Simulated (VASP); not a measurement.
# TiTe2 with r2SCAN + D4: from relaxation to properties

Wanted: the relaxed cell of TiTe2 and its properties. The steps: rough relaxation of the start cell, relaxing cell and atoms (r2SCAN + D4), density, ELF and potential (r2SCAN + D4), bands along the symmetry lines (r2SCAN + D4), total and projected DOS (r2SCAN + D4), band structure (r2SCAN) and vibrations at Γ (r2SCAN + D4). The cell is invented: it takes the structure of COD entry 1537865, TiS2 (space group 164 there), with some of its atoms replaced by other elements, volume scaled by an estimate. It may not be a known or stable phase. The atoms of the start are displaced at random from the sites of a P-3m1 cell.

Main program and level: VASP 6.6.1; r2SCAN with D4, no spin polarisation; plane waves and PAW (Te, Ti_sv), in the first sound run; inputs show where later runs differ.

## 1. Set-up

Before any relaxation, the start is as follows. Symmetry: Cm, No. 8, monoclinic system. That holds within 0.01 Å; VASP, at its tighter tolerance, finds 1 operation. The conventional cell has a = 6.524 Å, b = 3.766 Å, c = 6.287 Å, α = 90.00°, β = 90.00°, γ = 90.00°. Nearest to Te lie 3 Ti at 2.66 to 2.69 Å. Nearest to Te lie 3 Ti at 2.69 to 2.71 Å. Nearest to Ti lie 6 Te at 2.66 to 2.71 Å. It derives from TiS2. it takes the structure of COD entry 1537865, TiS2 (space group 164 there), with some of its atoms replaced by other elements, volume scaled by an estimate. Farther neighbours and most contacts between anions are not listed. That group holds within 0.01 Å; judged at 0.001 Å it is P1 (No. 1).

Coordinates:

```
Te Ti
1.0
     3.76639    0.00000    0.00000
    -1.88319    3.26179    0.00000
     0.00000    0.00000    6.28651
Te Ti
2 1
Direct
  0.33930 0.67218 0.25066
  0.67047 0.33719 0.74724
  0.99814 0.00157 0.00064
```

## 2. Rough relaxation of the start cell

The start is only an estimate, so a cheap relaxation brings it near a minimum before any careful run. r2SCAN adds the kinetic-energy density, costs more than a GGA and is run with LASPH. A dispersion term adds the long-range attraction that semilocal functionals lack. D4 lets the coefficients depend on atomic charges too.

The input, INCAR:

```
SYSTEM = TiTe2
PREC = Normal
ENCUT = 400
EDIFF = 1E-05
NELM = 60
ISMEAR = 0
SIGMA = 0.05
LREAL = .FALSE.
ALGO = Normal
METAGGA = R2SCAN
IVDW = 13
VDW_S6 = 1
VDW_S8 = 0.6018749
VDW_A1 = 0.51559235
VDW_A2 = 5.77342911
LASPH = .TRUE.
NBANDS = 18
LORBIT = 11
LWAVE = .FALSE.
LCHARG = .FALSE.
IBRION = 2
NSW = 40
ISIF = 3
EDIFFG = -0.04
```

The input, POSCAR:

```
TiTe2
1.0
    3.7663890000      0.0000000000      0.0000000000
   -1.8831950000      3.2617890000      0.0000000000
    0.0000000000      0.0000000000      6.2865150000
Te Ti
2 1
Direct
    0.3393010000      0.6721760000      0.2506580000
    0.6704680000      0.3371860000      0.7472420000
   -0.0018570000      0.0015660000      0.0006400000
```

The input, KPOINTS:

```
Automatic mesh
0
Gamma
5 5 3
0 0 0
```

Potentials, in the order of the species: Te and Ti_sv (PBE family, release 64).

Started as:

```console
mpirun -np 1 vasp_std
```

The log of the run:

```text
[banner, memory and clock lines left out]
running    1 mpi-ranks, on    1 nodes
 distrk:  each k-point on    1 cores,    1 groups
 distr:  one band on    1 cores,    1 groups

 POSCAR found type information on POSCAR TeTi
 POSCAR found :  2 types and       3 ions
|                                                                             |
|               ----> ADVICE to this user running VASP <----                  |
|                                                                             |
|     You enforced a specific xc type in the INCAR file but a different       |
|     [... a line on the potential file left out ...]
|     I HOPE YOU KNOW WHAT YOU ARE DOING!                                     |
|                                                                             |

 LDA part: xc-table for (None), standard interpolation
 POSCAR, INCAR and KPOINTS ok, starting setup
 FFT: planning ... GRIDC
 FFT: planning ... GRID_SOFT
 FFT: planning ... GRID
 WAVECAR not read
 entering main loop
       N       E                     dE             d eps       ncg     rms          rms(c)
DAV:   1     0.113276458218E+03    0.11328E+03   -0.97737E+03  1368   0.107E+03
DAV:   2    -0.577429086685E+02   -0.17102E+03   -0.16751E+03  1476   0.294E+02
DAV:   3    -0.721709728690E+02   -0.14428E+02   -0.14242E+02  2186   0.831E+01
DAV:   4    -0.726110187214E+02   -0.44005E+00   -0.43728E+00  1754   0.137E+01
DAV:   5    -0.726310144293E+02   -0.19996E-01   -0.19988E-01  2090   0.265E+00    0.132E+01
DAV:   6    -0.670333613299E+02    0.55977E+01   -0.26117E+01  1666   0.468E+01    0.994E+00
DAV:   7    -0.661816255727E+02    0.85174E+00   -0.13946E+01  1838   0.248E+01    0.526E+00
DAV:   8    -0.660559855039E+02    0.12564E+00   -0.11957E+00  1600   0.725E+00    0.245E+00
DAV:   9    -0.660954579289E+02   -0.39472E-01   -0.17585E-01  1678   0.338E+00    0.135E+00
DAV:  10    -0.660718580669E+02    0.23600E-01   -0.14979E-01  1640   0.287E+00    0.596E-01
DAV:  11    -0.660741005546E+02   -0.22425E-02   -0.10745E-02  1670   0.886E-01    0.416E-01
DAV:  12    -0.660731606748E+02    0.93988E-03   -0.42084E-03  1688   0.531E-01    0.211E-01
DAV:  13    -0.660731974179E+02   -0.36743E-04   -0.48199E-04  1686   0.184E-01    0.405E-02
DAV:  14    -0.660731917986E+02    0.56193E-05   -0.55668E-05  1254   0.507E-02
   1 F= -.66508727E+02 E0= -.66507994E+02  d E =-.665087E+02
 curvature:   0.00 expect dE= 0.000E+00 dE for cont linesearch  0.000E+00
 trial: gam= 0.00000 g(F)=  0.132E+00 g(S)=  0.434E+00 ort = 0.000E+00 (trialstep = 0.100E+01)
 search vector abs. value=  0.566E+00
 bond charge predicted
       N       E                     dE             d eps       ncg     rms          rms(c)
DAV:   1    -0.724298627857E+02   -0.63567E+01   -0.10470E+02  1374   0.118E+02    0.294E+01
DAV:   2    -0.870124914321E+02   -0.14583E+02   -0.48884E+02  2120   0.160E+02    0.203E+01
DAV:   3    -0.727017686462E+02    0.14311E+02   -0.27877E+01  1744   0.406E+01    0.123E+01
DAV:   4    -0.684190855080E+02    0.42827E+01   -0.50775E+00  2040   0.190E+01    0.818E+00
DAV:   5    -0.663539164679E+02    0.20652E+01   -0.31949E+00  1782   0.137E+01    0.356E+00
DAV:   6    -0.661524646958E+02    0.20145E+00   -0.29139E+00  1772   0.989E+00    0.192E+00
DAV:   7    -0.662044925565E+02   -0.52028E-01   -0.13668E+00  1764   0.791E+00    0.212E+00
DAV:   8    -0.661507531383E+02    0.53739E-01   -0.12931E-01  1758   0.205E+00    0.923E-01
DAV:   9    -0.661505201659E+02    0.23297E-03   -0.40299E-02  1794   0.167E+00    0.334E-01
DAV:  10    -0.661565889635E+02   -0.60688E-02   -0.44881E-02  1788   0.137E+00    0.483E-01
DAV:  11    -0.661535444925E+02    0.30445E-02   -0.82547E-03  1714   0.650E-01    0.225E-01
DAV:  12    -0.661531627858E+02    0.38171E-03   -0.11578E-02  1956   0.743E-01    0.139E-01
DAV:  13    -0.661531826866E+02   -0.19901E-04   -0.32112E-04  1542   0.131E-01    0.132E-01
DAV:  14    -0.661529636190E+02    0.21907E-03   -0.28199E-04  1876   0.130E-01    0.839E-02
DAV:  15    -0.661528373674E+02    0.12625E-03   -0.37327E-04  1722   0.133E-01    0.274E-02
DAV:  16    -0.661528307520E+02    0.66154E-05   -0.29246E-05  1156   0.435E-02
   2 F= -.66536657E+02 E0= -.66535768E+02  d E =-.279295E-01
[... from here on, the cycles between the ionic steps are left out ...]
   3 F= -.66649510E+02 E0= -.66648709E+02  d E =-.140783E+00
   4 F= -.66649569E+02 E0= -.66648770E+02  d E =-.140842E+00
   5 F= -.66649531E+02 E0= -.66648732E+02  d E =-.140803E+00
   6 F= -.66658072E+02 E0= -.66657269E+02  d E =-.854169E-02
   7 F= -.66660191E+02 E0= -.66659381E+02  d E =-.106600E-01
   8 F= -.66660200E+02 E0= -.66659391E+02  d E =-.106697E-01
   9 F= -.66659644E+02 E0= -.66658838E+02  d E =-.101138E-01
 curvature: -47.83 expect dE=-0.337E-01 dE for cont linesearch -0.278E-01
 ZBRENT: interpolating
 opt :   1.5677  next Energy=   -66.660207 (dE=-0.107E-01)
 bond charge predicted
       N       E                     dE             d eps       ncg     rms          rms(c)
DAV:   1    -0.662491527818E+02   -0.11850E-02   -0.10036E-01  1384   0.424E+00    0.347E-01
DAV:   2    -0.662483006022E+02    0.85218E-03   -0.10802E-02  1464   0.954E-01    0.164E-01
DAV:   3    -0.662480226144E+02    0.27799E-03   -0.38364E-03  1662   0.367E-01    0.139E-01
DAV:   4    -0.662477728042E+02    0.24981E-03   -0.15361E-03  1802   0.317E-01    0.401E-02
DAV:   5    -0.662477826526E+02   -0.98484E-05   -0.58218E-05  1688   0.587E-02
  10 F= -.66660175E+02 E0= -.66659367E+02  d E =-.106445E-01
 curvature:  -0.01 expect dE=-0.431E-05 dE for cont linesearch -0.378E-06
 trial: gam=-0.01707 g(F)=  0.136E-03 g(S)=  0.213E-03 ort = 0.636E-03 (trialstep = 0.103E+01)
 search vector abs. value=  0.331E-03
 reached required accuracy - stopping structural energy minimisation
```

Elapsed: 6 min, on 1 MPI rank of Intel Xeon Platinum 8259CL at 2.50GHz (Skylake/Cascade Lake), shared host; peak memory 0.16 GiB.

Lines that name or quote the potential files are left out of all logs, and their timing lines are given in words.

Parts of OUTCAR (step 2):

```text
ion  position               nearest neighbor table
   1  0.339  0.672  0.251-   3 2.66   3 2.69   3 2.69
   2  0.670  0.337  0.747-   3 2.69   3 2.69   3 2.71
   3  0.998  0.002  0.001-   1 2.66   2 2.69   2 2.69   1 2.69   1 2.69   2 2.71

  LATTYP: Found a hexagonal cell.
 ALAT       =     3.7663890000
 C/A-ratio  =     1.6691093246

 Subroutine GETGRP returns: Found  1 space group operations
 (whereof  1 operations were pure point group operations)

The static configuration has the point symmetry C_1 .

 Found     38 irreducible k-points:

   k-points           NKPTS =     38   k-points in BZ     NKDIM =     38   number of bands    NBANDS=     18

   dimension x,y,z NGX =    18 NGY =   18 NGZ =   32
   dimension x,y,z NGXF=    36 NGYF=   36 NGZF=   64

   ENCUT  =  400.0 eV  29.40 Ry    5.42 a.u.   6.14  6.14 10.25*2*pi/ulx,y,z

   NELECT =      24.0000    total number of electrons

 k-points in reciprocal lattice and weights: Automatic mesh
   0.00000000  0.00000000  0.00000000       0.013
   0.20000000  0.00000000  0.00000000       0.027
   0.00000000  0.20000000  0.00000000       0.027
  -0.20000000  0.20000000  0.00000000       0.027
   0.40000000  0.00000000  0.00000000       0.027
   0.00000000  0.40000000  0.00000000       0.027
  -0.40000000  0.40000000  0.00000000       0.027
   0.20000000  0.20000000  0.00000000       0.027
  -0.20000000  0.40000000  0.00000000       0.027
[...]
0.20000000  0.40000000  0.33333333       0.027
  -0.40000000 -0.40000000  0.33333333       0.027

 average (electrostatic) potential at core
       1 -92.4434       2 -92.4447       3 -79.7873

 E-fermi :   6.6026

 k-point     1 :       0.0000    0.0000    0.0000
  band No.  band energies     occupation
    ...
      5      -6.3415      2.00000
      6      -4.8392      2.00000
      7       1.1934      2.00000
      8       4.5856      2.00000
      9       4.5860      2.00000
     10       6.8905      0.00000
     11       6.9522      0.00000
     12       6.9532      0.00000
     13       7.0338      0.00000
     14       7.4766      0.00000
    ...

 k-point     2 :       0.2000    0.0000    0.0000
  band No.  band energies     occupation
    ...
      8       3.6814      2.00000
      9       4.6180      2.00000
     10       4.6658      2.00000
     11       5.9941      2.00000
     12       6.3243      2.00000
     13       6.8730      0.00000
     14       7.7599      0.00000
     15       7.8816      0.00000
     16       9.3181      0.00000
     17       9.6272      0.00000
    ...

 k-point     3 :       0.0000    0.2000    0.0000
  band No.  band energies     occupation
    ...
      8       3.6811      2.00000
      9       4.6176      2.00000
     10       4.6711      2.00000
     11       5.9911      2.00000
     12       6.3178      2.00000
     13       6.8720      0.00000
     14       7.7610      0.00000
     15       7.8805      0.00000
     16       9.3181      0.00000
     17       9.6279      0.00000
    ...

  DFT-D4 for vdW energy calculation

  Edisp (eV):   -0.41239

  Total       0.01145     0.01989     0.11198    -0.00425     0.00578     0.00563
  in kB       0.22409     0.38922     2.19160    -0.08326     0.11310     0.11021
  external pressure =        0.93 kB  Pullay stress =        0.00 kB

  energy-cutoff  :      400.00
  volume of cell :       81.86
      direct lattice vectors                 reciprocal lattice vectors
     3.791149262  0.000356638 -0.001902340     0.263758035  0.152279475  0.000204248
    -1.895266424  3.282726891 -0.000879174    -0.000028574  0.304608339  0.000160146
    -0.003096699 -0.003458272  6.577321636     0.000076282  0.000084760  0.152037651

 POSITION                                       TOTAL-FORCE (eV/Angst)
 -----------------------------------------------------------------------------------
      0.00554      2.20226      1.68915        -0.012491     -0.009456     -0.032422
      1.89606      1.10273      4.87981        -0.010583     -0.007555      0.014277
     -0.00262      0.00707      6.57328         0.023075      0.017012      0.018145
 -----------------------------------------------------------------------------------
    total drift:                                0.001213      0.007290      0.006694

  FREE ENERGIE OF THE ION-ELECTRON SYSTEM (eV)
  ---------------------------------------------------
  free  energy   TOTEN  =       -66.6601749794 eV

  energy  without entropy=      -66.6585581159  energy(sigma->0) =      -66.65936655

 reached required accuracy - stopping structural energy minimisation

 total charge
# of ion       s       p       d       tot
------------------------------------------
    1        1.387   2.055   0.037   3.479
    2        1.386   2.056   0.037   3.479
    3        2.162   6.132   1.816  10.109
--------------------------------------------------
tot          4.935  10.242   1.890  17.067

[... 3 further parts left out ...]
```

CONTCAR:

```
TiTe2
   1.00000000000000
     3.7911492615391791    0.0003566377845476   -0.0019023398938304
    -1.8952664240282195    3.2827268905833606   -0.0008791736825949
    -0.0030966991447043   -0.0034582721967254    6.5773216355592590
  Te              Ti
     2     1
Direct
     0.3371640375710727    0.6710963306468800    0.2570009118001637
     0.6690197798124808    0.3366266470847377    0.7421523871392507
     0.0017281826164439    0.0032050222683819    0.9993867010605840
```

This run has no spin polarisation, although Ti can carry a moment. The k-mesh is coarse for a metal. This relaxation is a rough one on cheap settings, only to bring the start near its minimum. The PAW data sets were made with PBE, which is usual practice but a small mismatch for other functionals.

Step by step:

```csv
step,energy less that of the first step (eV),largest force (eV/Å),pressure (GPa),volume (Å³)
1,0.0000,1.2221,5.98,77.23
2,-0.0279,0.7668,-4.95,88.46
3,-0.1408,0.1041,-0.47,82.90
4,-0.1408,0.1062,-0.41,82.79
5,-0.1408,0.1211,-0.31,82.67
6,-0.1493,0.0552,-0.08,82.21
7,-0.1515,0.0404,0.10,81.82
8,-0.1515,0.0391,0.19,81.84
9,-0.1509,0.0385,0.00,82.03
10,-0.1514,0.0360,0.09,81.86
```

| cell as run | before | after | change |
| --- | --- | --- | --- |
| a (Å) | 3.766 | 3.791 | +0.7 % |
| b (Å) | 3.766 | 3.791 | +0.6 % |
| c (Å) | 6.287 | 6.577 | +4.6 % |
| α (°) | 90.00 | 90.03 | +0.0 % |
| β (°) | 90.00 | 90.06 | +0.1 % |
| volume (Å³/atom) | 25.74 | 27.29 | +6.0 % |

The atoms that moved most (Å, as changes of fractional coordinates times the final cell):

```csv
atom,dx,dy,dz,length
Te1,-0.006,-0.004,0.042,0.042
Te2,-0.004,-0.002,-0.033,0.034
Ti3,0.010,0.005,-0.008,0.014
```

Final coordinates:

```
Te Ti
1.0
     3.79115    0.00036   -0.00190
    -1.89527    3.28273   -0.00088
    -0.00310   -0.00346    6.57732
Te Ti
2 1
Direct
  0.33716 0.67110 0.25700
  0.66902 0.33663 0.74215
  0.00173 0.00321 0.99939
```

This step gave:

```
electrons                       : 24
bands                           : 18
irreducible k-points            : 38
symmetry operations             : 1
free energy (TOTEN)             : -66.6602 eV
energy at zero smearing         : -66.6594 eV
Fermi energy                    : 6.603 eV
pressure                        : 0.09350 GPa
metallic                        : yes
SCF cycles over all ionic steps : 77
```

It ends with a largest force of 0.036 eV/Å and a pressure of 0.09 GPa.

(Part 1 of 4 ends here.)

[Lines on the potential files, build, host, timing and source positions are cut from VASP's logs without a mark.]

[Logs are printed without paths, hosts, clocks, repeated set-up lines and the standing remarks that a program may print on its own settings, such as how far it seeks lower states.]

[Hosts, paths, dates, database ids (printed as entryN), source tags and the programs' standing remarks are cut or masked in the printed files.]

[A measured line is paired with the nearest computed mode of its activity, which favours agreement.]

[In band tables of VASP the shares of atoms and orbitals are scaled to a sum of 1 inside the atoms' spheres.]
